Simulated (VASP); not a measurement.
# Settings for Ta: STM pictures by Tersoff and Hamann

Ta, slab, 5 atoms in the cell. PBE, Tersoff-Hamann STM maps; PAW potentials Ta_pv (PBE set). VASP 6.6.1.

Wanted: mean density at the tip within 15 %; corrugation within 0.06 Å.

POSCAR:
```
Ta
1.0
    2.8601008575      0.0000000000      0.0000000000
   -0.9533669525      2.6965289483      0.0000000000
    0.0000000000      0.0000000000     24.3410502851
Ta
5
Direct
    0.5000000000      0.5000000000      0.3081214620
    0.0000000000      0.0000000000      0.4040607310
    0.5000000000      0.5000000000      0.5000000000
    0.0000000000      0.0000000000      0.5959392690
    0.5000000000      0.5000000000      0.6918785380
```

The series start from k mesh: 12 × 12 × 1; Cutoff ENCUT (eV): 500; SCF threshold EDIFF (eV): 1e-7; PREC: Accurate. Each series keeps the choices made before it, and each single choice may use up half of a tolerance. Times cover all steps of a run.

## k mesh

| k mesh | Mean density at the tip, largest deviation | Corrugation, largest deviation (Å) | Time (s) |
|---|---|---|---|
| 5 × 5 × 1 | 59 % | 0.109 | 97 |
| 8 × 8 × 1 | 17 % | 0.042 | 152 |
| 12 × 12 × 1 | 13 % | 0.009 | 254 |
| 17 × 17 × 1 | 8.2 % | 0.009 | 444 |
| 24 × 24 × 1 (reference) | 0 % | 0.000 | 849 |

## Cutoff ENCUT (eV)

| Cutoff ENCUT (eV) | Mean density at the tip, largest deviation | Corrugation, largest deviation (Å) | Time (s) |
|---|---|---|---|
| 300 | 0.078 % | 0.007 | 344 |
| 400 | 0.31 % | 0.007 | 479 |
| 500 | 0.55 % | 0.011 | 849 |
| 700 (reference) | 0 % | 0.000 | 1583 |

## SCF threshold EDIFF (eV)

| SCF threshold EDIFF (eV) | Mean density at the tip, largest deviation | Corrugation, largest deviation (Å) | Time (s) |
|---|---|---|---|
| 0.0001 | 3.5 % | 0.000 | 197 |
| 1e-5 | 2.6 % | 0.000 | 195 |
| 1e-7 (reference) | 0 % | 0.000 | 344 |

## Question

The rows run from the loosest to the tightest. For each series: choose the loosest value from which every tighter one stays within half of the tolerance.

## Answer

- k mesh: 24 × 24 × 1, the tightest run, since the next looser one is off by more than half of the tolerance (convergence isn't shown beyond it)
- Cutoff ENCUT (eV): 300
- SCF threshold EDIFF (eV): 0.0001

## All choices together

| Input | Mean density at the tip, largest deviation | Corrugation, largest deviation (Å) | Time (s) |
|---|---|---|---|
| program defaults, k points 0.5 per Å apart (naive) | 52 % | 0.065 | 12 |
| chosen settings | 3.5 % | 0.007 | 197 |
| reference settings throughout | 0 % | 0.000 | 1583 |

The chosen settings stay within the tolerance of the reference run, but the reference itself isn't shown to be converged in: k mesh.

Values of the reference run: Mean density at the tip: 487.6, 442.8, 1279, 681.5 1e-6 e/Å³; Corrugation: 0.058, 0.058, 0.036, 0.087 Å.

## The input

INCAR.step1:
```
PREC = Accurate ; ENCUT = 300
EDIFF = 1E-4 ; ISMEAR = 0
SIGMA = 0.02 ; LASPH = T
LREAL = F ; ALGO = Normal
NELM = 120 ; LWAVE = T
LCHARG = F ; NBANDS = 42
KPAR = 4 ; GGA = PE
LMAXMIX = 4
```

INCAR.step2, as INCAR.step1 but for:
```
- LWAVE = T
- KPAR = 4
+ ISTART = 1
+ LWAVE = F
+ LPARD = T
+ NBMOD = -3
+ EINT = -0.3 0
```

INCAR.step3, as INCAR.step2 but for:
```
- EINT = -0.3 0
+ EINT = 0 0.3
```

INCAR.step4 to INCAR.step5 change the same tag again: EINT = -0.6 0, 0 0.6.

KPOINTS:
```
Automatic mesh
0
Gamma
  24 24 1
  0 0 0
```

Commands (each step's output is kept before the next begins):
```
cat potpaw_PBE.64/Ta_pv/POTCAR > POTCAR
cp INCAR.step1 INCAR
mpirun -np 4 vasp_std > vasp.out
cp INCAR.step2 INCAR
mpirun -np 1 vasp_std > vasp.out
mv PARCHG PARCHG.sample_bias_-0.3_V
cp INCAR.step3 INCAR
mpirun -np 1 vasp_std > vasp.out
mv PARCHG PARCHG.sample_bias_+0.3_V
cp INCAR.step4 INCAR
mpirun -np 1 vasp_std > vasp.out
mv PARCHG PARCHG.sample_bias_-0.6_V
cp INCAR.step5 INCAR
mpirun -np 1 vasp_std > vasp.out
mv PARCHG PARCHG.sample_bias_+0.6_V
```

Limits: the tip is a point and the surface isn't relaxed.

The chosen input took VASP 6.6.1 197 s on 4 cores (Intel Xeon Platinum 8259CL @ 2.50GHz (Skylake/Cascade Lake)), a shared host.
